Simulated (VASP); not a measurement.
# YRh (Pm-3m) in VASP: a series of runs, part 2 of 2

VASP 6.6.1.

## Step 3: Single point, r2SCAN

This run uses another cell than the first one, of 14.97 Å³/atom, 1.500 times its volume.

Contents of POSCAR:

```
YRh
1.0
    3.1053226092      0.0000000000      0.0000000000
    0.0000000000      3.1053226092      0.0000000000
    0.0000000000      0.0000000000      3.1053226092
Y Rh
1 1
Direct
    0.5000000000      0.5000000000      0.5000000000
    0.0000000000      0.0000000000      0.0000000000
```

Contents of INCAR.step1:

```
SYSTEM = YRh
PREC = Accurate
ENCUT = 520
ISMEAR = -1
SIGMA = 0.05
LREAL = .False.
LASPH = .True.
NELM = 80
NBANDS = 20
GGA = PE
ALGO = Normal
EDIFF = 1E-4
LWAVE = .True.
LCHARG = .False.
```

Contents of INCAR.step2:

```
SYSTEM = YRh
PREC = Accurate
ENCUT = 520
EDIFF = 1E-7
ISMEAR = -1
SIGMA = 0.05
LREAL = .False.
LASPH = .True.
NELM = 80
ALGO = Normal
ISIF = 2
LWAVE = .False.
LCHARG = .False.
METAGGA = R2SCAN
LMIXTAU = .True.
NBANDS = 20
ISTART = 1
```

Contents of KPOINTS:

```
regular mesh
0
Gamma
  11 11 11
  0 0 0
```

Potentials or basis: VASP PAW PBE potentials, release 64 (Y_sv, Rh_pv).

The run is started by

```bash
> cat potpaw_PBE.64/Y_sv/POTCAR potpaw_PBE.64/Rh_pv/POTCAR > POTCAR
> cp INCAR.step1 INCAR
> mpirun -np 1 vasp_std > vasp.out
> cp INCAR.step2 INCAR
> mpirun -np 1 vasp_std > vasp.out
```

OUTCAR:

```text
SYSTEM = YRh
   PREC = Accurate
   ENCUT = 520
   EDIFF = 1E-7
   ISMEAR = -1
   LREAL = .False.
   LASPH = .True.
   NELM = 80
   ISIF = 2
   METAGGA = R2SCAN
   ISTART = 1

 ion  position               nearest neighbor table
   1  0.500  0.500  0.500-   2 2.69   2 2.69   2 2.69   2 2.69   2 2.69   2 2.69   2 2.69   2 2.69

   2  0.000  0.000  0.000-   1 2.69   1 2.69   1 2.69   1 2.69   1 2.69   1 2.69   1 2.69   1 2.69

  LATTYP: Found a simple cubic cell.
 ALAT       =     3.1053226092

  Lattice vectors:

 A1 = (   3.1053226092,   0.0000000000,   0.0000000000)
 A2 = (   0.0000000000,   3.1053226092,   0.0000000000)
 A3 = (   0.0000000000,   0.0000000000,   3.1053226092)

Analysis of symmetry for initial positions (statically):
=====================================================================
 Subroutine PRICEL returns:
 Original cell was already a primitive cell.

 Routine SETGRP: Setting up the symmetry group for a
 simple cubic supercell.

 Subroutine GETGRP returns: Found 48 space group operations
 (whereof 48 operations were pure point group operations)
 out of a pool of 48 trial point group operations.

The static configuration has the point symmetry O_h .

Analysis of symmetry for dynamics (positions and initial velocities):
=====================================================================
 Subroutine PRICEL returns:
 Original cell was already a primitive cell.

 Routine SETGRP: Setting up the symmetry group for a
 simple cubic supercell.

 Subroutine GETGRP returns: Found 48 space group operations
 (whereof 48 operations were pure point group operations)
 out of a pool of 48 trial point group operations.

The dynamic configuration has the point symmetry O_h .

 Subroutine INISYM returns: Found 48 space group operations
 (whereof 48 operations are pure point group operations),
 and found     1 'primitive' translations

----------------------------------------------------------------------------------------

                                     Primitive cell

  volume of cell :      29.9447

  direct lattice vectors                    reciprocal lattice vectors
     3.105322609  0.000000000  0.000000000     0.322027733  0.000000000  0.000000000
     0.000000000  3.105322609  0.000000000     0.000000000  0.322027733  0.000000000
     0.000000000  0.000000000  3.105322609     0.000000000  0.000000000  0.322027733

  length of vectors
     3.105322609  3.105322609  3.105322609     0.322027733  0.322027733  0.322027733

  position of ions in fractional coordinates (direct lattice)
     0.500000000  0.500000000  0.500000000
     0.000000000  0.000000000  0.000000000

  ion indices of the primitive-cell ions
   primitive index   ion index
                 1           1
                 2           2

----------------------------------------------------------------------------------------

 KPOINTS: regular mesh

Automatic generation of k-mesh.
 Grid dimensions read from file:
 generate k-points for:   11   11   11

 Generating k-lattice:

  Cartesian coordinates                     Fractional coordinates (reciprocal lattice)
     0.029275248  0.000000000  0.000000000     0.090909091  0.000000000  0.000000000
     0.000000000  0.029275248  0.000000000     0.000000000  0.090909091  0.000000000
     0.000000000  0.000000000  0.029275248     0.000000000  0.000000000  0.090909091

  Length of vectors
     0.029275248  0.029275248  0.029275248

  Shift w.r.t. Gamma in fractional coordinates (k-lattice)
     0.000000000  0.000000000  0.000000000

 Subroutine IBZKPT returns following result:
 ===========================================

 Found     56 irreducible k-points:

 Following reciprocal coordinates:
            Coordinates               Weight
  0.000000  0.000000  0.000000      1.000000
  0.090909  0.000000  0.000000      6.000000
  0.181818  0.000000  0.000000      6.000000
  0.272727  0.000000  0.000000      6.000000
  0.363636  0.000000  0.000000      6.000000
  0.454545  0.000000  0.000000      6.000000
[... 16 lines left out ...]
  0.181818  0.090909  0.090909     24.000000
  0.272727  0.090909  0.090909     24.000000
 [... further k-points ...]
   k-points           NKPTS =     56   k-points in BZ     NKDIM =     56   number of bands    NBANDS=     20
   number of dos      NEDOS =    301   number of ions     NIONS =      2
   total plane-waves  NPLWV =  13824
   dimension x,y,z NGX =    24 NGY =   24 NGZ =   24
   dimension x,y,z NGXF=    48 NGYF=   48 NGZF=   48
   ions per type =               1   1
   NGX,Y,Z   is equivalent  to a cutoff of  12.85, 12.85, 12.85 a.u.
   NGXF,Y,Z  is equivalent  to a cutoff of  25.70, 25.70, 25.70 a.u.
 SYSTEM =  YRh
   PREC   = accura    normal or accurate (medium, high low for compatibility)
   ISTART =      1    job   : 0-new  1-cont  2-samecut
   ICHARG =      0    charge: 1-file 2-atom 10-const
   ISPIN  =      1    spin polarized calculation?
   LNONCOLLINEAR =      F non collinear calculations
   LSORBIT =      F    spin-orbit coupling
   LASPH  =      T    aspherical Exc in radial PAW
   ENCUT  =  520.0 eV  38.22 Ry    6.18 a.u.   5.77  5.77  5.77*2*pi/ulx,y,z
   NELM   =     80;   NELMIN=  2; NELMDL=  0     # of ELM steps
   EDIFF  = 0.1E-06   stopping-criterion for ELM
   LREAL  =      F    real-space projection
   EDIFFG = 0.1E-05   stopping-criterion for IOM
   NSW    =      0    number of steps for IOM
   IBRION =     -1    ionic relax: 0-MD 1-quasi-New 2-CG
   NFREE  =      0    steps in history (QN), initial steepest desc. (CG)
   ISIF   =      2    stress and relaxation
   ISYM   =      2    0-nonsym 1-usesym 2-fastsym
   POTIM  = 0.5000    time-step for ionic-motion
   TEBEG  =    0.0;   TEEND  =   0.0 temperature during run
   PSTRESS=    0.0 pullay stress
   NELECT =      26.0000    total number of electrons
   NUPDOWN=      -1.0000    fix difference up-down
   EMIN   =  10.00;   EMAX   =-10.00  energy-range for DOS
   EFERMI =   0.00;   METHOD = LEGACY
   ISMEAR =    -1;   SIGMA  =   0.05  broadening in eV -4-tet -1-fermi 0-gaus
   EFERMI_NEDOS =   21; number of points for ismear=-14 and -15
   IALGO  =     38    algorithm
   IMIX   =      4    mixing-type and parameters
     AMIX     =   0.40;   BMIX     =  1.00
     AMIX_MAG =   1.60;   BMIX_MAG =  1.00
  volume/ion in A,a.u.               =      14.97       101.04
  Fermi-wavevector in a.u.,A,eV,Ry     =   1.561802  2.951377 33.187664  2.439225
  Thomas-Fermi vector in A             =   2.664814
   LORBIT       =      0    0 simple, 1 ext, 2 COOP (PROOUT), +10 PAW based schemes
   METAGGA = R2SCAN    functional components
   LHFCALC =     F    Hartree Fock is set to
   AEXX    =    0.0000 exact exchange contribution
   IVDW    =     0    specifies the selected vdW correction
   LEPSILON=     F    determine dielectric tensor
   LRPA    =     F    only Hartree local field effects (RPA)
 non-spin polarized calculation
  energy-cutoff  :      520.00
  volume of cell :       29.94
 maximum number of plane-waves:       816
 NGX is ok and might be reduce to    24
   NGX = 11   NGY = 11   NGZ = 11

 number of electron      26.0000009 magnetization

 Free energy of the ion-electron system (eV)
  ---------------------------------------------------
  ext. energy  EPLUGINS =         0.00000000
  ---------------------------------------------------
  free energy    TOTEN  =       -44.72214245 eV

  energy without entropy =      -44.71526964  energy(sigma->0) =      -44.71870604

 E-fermi :  10.0035     XC(G=0): -14.2308

 val. band max:        9.9432781810   @ k =   0.4545   0.3636   0.0000
 cond. band min:      10.0321536181   @ k =   0.4545   0.3636   0.3636
 fundamental gap:      0.0888754370
 Fermi energy:        10.0034911848

 k-point     1 :       0.0000    0.0000    0.0000
  band No.  band energies     occupation
      1     -38.1310      2.00000
      2     -38.1310      2.00000
      3     -38.1310      2.00000
      4     -33.5238      2.00000
      5     -12.4822      2.00000
      6     -12.4822      2.00000
[... 12 lines left out ...]
     19      20.4636      0.00000
     20      20.4636      0.00000
[... 507 lines left out ...]
 k-point    24 :       0.2727    0.0909    0.0909
  band No.  band energies     occupation
      1     -38.2163      2.00000
      2     -38.1346      2.00000
      3     -38.1319      2.00000
      4     -33.3818      2.00000
      5     -13.2656      2.00000
      6     -12.5545      2.00000
[... 12 lines left out ...]
     19      19.3114      0.00000
     20      24.4488      0.00000

 [... further k-points ...]

------------------------ aborting loop because EDIFF is reached ----------------------------------------

  FORCE on cell =-STRESS in cart. coord.  units (eV):
  Direction    XX          YY          ZZ          XY          YZ          ZX
  --------------------------------------------------------------------------------------
  -------------------------------------------------------------------------------------
  Total       11.5682874     11.5682874     11.5682874     -0.0000000     -0.0000000      0.0000000
  in kB      618.9555699    618.9555699    618.9555699     -0.0000000     -0.0000000      0.0000000
  external PRESSURE =     618.9555699 kB  Pullay stress =       0.0000000 kB

 VOLUME and BASIS-vectors are now :
 -----------------------------------------------------------------------------
  energy-cutoff  :      520.00
  volume of cell :       29.94
      direct lattice vectors                 reciprocal lattice vectors
     3.105322609  0.000000000  0.000000000     0.322027733  0.000000000  0.000000000
     0.000000000  3.105322609  0.000000000     0.000000000  0.322027733  0.000000000
     0.000000000  0.000000000  3.105322609     0.000000000  0.000000000  0.322027733

 POSITION                                       TOTAL-FORCE (eV/Angst)
 -----------------------------------------------------------------------------------
      1.55266      1.55266      1.55266         0.000000      0.000000      0.000000
      0.00000      0.00000      0.00000         0.000000      0.000000      0.000000
 -----------------------------------------------------------------------------------
    total drift:                                0.000000      0.000000     -0.000000

  FREE ENERGIE OF THE ION-ELECTRON SYSTEM (eV)
  ---------------------------------------------------
  free  energy   TOTEN  =       -44.7221424473 eV

  energy  without entropy=      -44.7152696388  energy(sigma->0) =      -44.71870604
```

OUTCAR.step1:

```text
SYSTEM = YRh
   PREC = Accurate
   ENCUT = 520
   ISMEAR = -1
   LREAL = .False.
   LASPH = .True.
[... 775 lines left out ...]
      1.55266      1.55266      1.55266         0.000000      0.000000      0.000000
      0.00000      0.00000      0.00000         0.000000      0.000000      0.000000
 -----------------------------------------------------------------------------------
    total drift:                                0.000000      0.000000     -0.000000

  FREE ENERGIE OF THE ION-ELECTRON SYSTEM (eV)
  ---------------------------------------------------
  free  energy   TOTEN  =       -13.8090632047 eV

  energy  without entropy=      -13.8015874122  energy(sigma->0) =      -13.80532531
```

It took 34 s on 1 thread of Intel Xeon 6975P-C (Granite Rapids), shared host; peak memory 0.18 GiB.

What came out:

```yaml
Free_energy: -44.7221 eV
Pressure: 61.9 GPa
Band_gap_on_the_k_mesh: none (metal or under the smearing width)
```

Caveat: the pressure on the cell as given is tens of GPa; the PAW data sets were made with another functional, which shifts forces and pressure a little.

## Step 4: Single point, r2SCAN

This run uses another cell than the first one, of 16.97 Å³/atom, 1.700 times its volume.

Contents of POSCAR:

```
YRh
1.0
    3.2376205361      0.0000000000      0.0000000000
    0.0000000000      3.2376205361      0.0000000000
    0.0000000000      0.0000000000      3.2376205361
Y Rh
1 1
Direct
    0.5000000000      0.5000000000      0.5000000000
    0.0000000000      0.0000000000      0.0000000000
```

Contents of INCAR.step1:

```
SYSTEM = YRh
ALGO = Normal
EDIFF = 1E-4
ENCUT = 520
GGA = PE
ISMEAR = -1
LASPH = .TRUE.
LCHARG = .FALSE.
LREAL = .FALSE.
LWAVE = .TRUE.
NBANDS = 20
NELM = 60
PREC = Accurate
SIGMA = 0.05
```

Contents of INCAR.step2:

```
SYSTEM = YRh
ALGO = Normal
EDIFF = 1E-6
ENCUT = 520
ISIF = 2
ISMEAR = -1
ISTART = 1
LASPH = .TRUE.
LCHARG = .TRUE.
LELF = .TRUE.
LMIXTAU = .TRUE.
LREAL = .FALSE.
LVHAR = .TRUE.
LWAVE = .FALSE.
METAGGA = R2SCAN
NBANDS = 20
NELM = 60
PREC = Accurate
SIGMA = 0.05
```

Contents of KPOINTS:

```
k-points
0
G
  11 11 11
  0 0 0
```

The run is started by

```bash
> cat potpaw_PBE.64/Y_sv/POTCAR potpaw_PBE.64/Rh_pv/POTCAR > POTCAR
> cp INCAR.step1 INCAR
> mpirun -np 1 vasp_std > vasp.out
> cp INCAR.step2 INCAR
> mpirun -np 1 vasp_std > vasp.out
```

Wall time 33 s (1 thread of Intel Xeon 6975P-C (Granite Rapids), shared host); peak memory 0.18 GiB.

The run converged. Its results:

- Free energy: -45.7916 eV
- Pressure: 27.0 GPa
- Band gap on the k mesh: none (metal or under the smearing width)

Levels at points of the mesh, in eV from the Fermi level:
| k point | band 11 | band 12 | band 13 | band 14 | band 15 | band 16 |
| --- | --- | --- | --- | --- | --- | --- |
| (0.00, 0.00, 0.00) | -2.29 | -2.29 | -2.29 | 2.62 | 2.62 | 7.00 |

Caveat: so large a pressure means that the cell lies far from this level's equilibrium, or that cutoff or potentials fall short; the potentials were made for another functional, which shifts forces and pressure.

## Step 5: Single point, r2SCAN

This run uses another cell than the first one, of 19.96 Å³/atom, 2.000 times its volume.

Contents of POSCAR:

```
YRh
1.0
    3.4178497800      0.0000000000      0.0000000000
    0.0000000000      3.4178497800      0.0000000000
    0.0000000000      0.0000000000      3.4178497800
Y Rh
1 1
Direct
    0.5000000000      0.5000000000      0.5000000000
    0.0000000000      0.0000000000      0.0000000000
```

Contents of INCAR.step1:

```
SYSTEM = YRh
  PREC = Accurate
  ENCUT = 520
  ISMEAR = -1
  SIGMA = 0.05
  LREAL = .False.
  LASPH = .True.
  NELM = 80
  NBANDS = 20
  GGA = PE
  ALGO = Normal
  EDIFF = 1E-4
  LWAVE = .True.
  LCHARG = .False.
```

Contents of INCAR.step2:

```
SYSTEM = YRh
  PREC = Accurate
  ENCUT = 520
  EDIFF = 1E-6
  ISMEAR = -1
  SIGMA = 0.05
  LREAL = .False.
  LASPH = .True.
  NELM = 80
  ALGO = Normal
  ISIF = 2
  LWAVE = .False.
  LCHARG = .False.
  METAGGA = R2SCAN
  LMIXTAU = .True.
  NBANDS = 20
  ISTART = 1
```

Contents of KPOINTS:

```
Automatic mesh
0
Gamma
  11 11 11
  0 0 0
```

The run is started by

```bash
> cat potpaw_PBE.64/Y_sv/POTCAR potpaw_PBE.64/Rh_pv/POTCAR > POTCAR
> cp INCAR.step1 INCAR
> mpirun -np 1 vasp_std > vasp.out
> cp INCAR.step2 INCAR
> mpirun -np 1 vasp_std > vasp.out
```

Wall time 63 s (1 thread of Intel Xeon 6975P-C (Granite Rapids), shared host); peak memory 0.21 GiB.

It converged, with:

```
Free energy            : -46.2307 eV
Pressure               : 0.1 GPa
Band gap on the k mesh : none (metal or under the smearing width)
```

Levels at points of the mesh, in eV from the Fermi level:
```csv
k point,band 10,band 11,band 12,band 13,band 14,band 15,band 16,band 17
"(0.00, 0.00, 0.00)",-4.03,-1.81,-1.81,-1.81,2.45,2.45,6.15,6.15
```

Caveat: the PAW data sets were made with another functional, which shifts forces and pressure a little.

## Step 6: Overview

```tsv
cell	gap on the mesh (eV)	pressure (GPa)
Pm-3m, 9.98 Å³/atom	none	336.4
Pm-3m, 14.97 Å³/atom	none	61.9
Pm-3m, 16.97 Å³/atom	none	27.0
Pm-3m, 19.96 Å³/atom	none	0.1
```

Alike in all rows: task single point; level r2SCAN; potentials or basis VASP PAW PBE potentials, release 64 (Y_sv, Rh_pv); no spin polarisation; k mesh 11 × 11 × 11; cutoff (eV) 520; smearing fermi-dirac 0.05 eV.

Every run on the cell as given and a fine mesh finds a metal.

Caveats: the PAW data sets were made with another functional, which shifts forces and pressure a little (some runs); the pressure on the cell as given is tens of GPa (some runs); so large a pressure means that the cell lies far from this level's equilibrium, or that cutoff or potentials fall short (some runs); the potentials were made for another functional, which shifts forces and pressure (some runs).

Absolute energies hang on the potentials; compare differences alone.
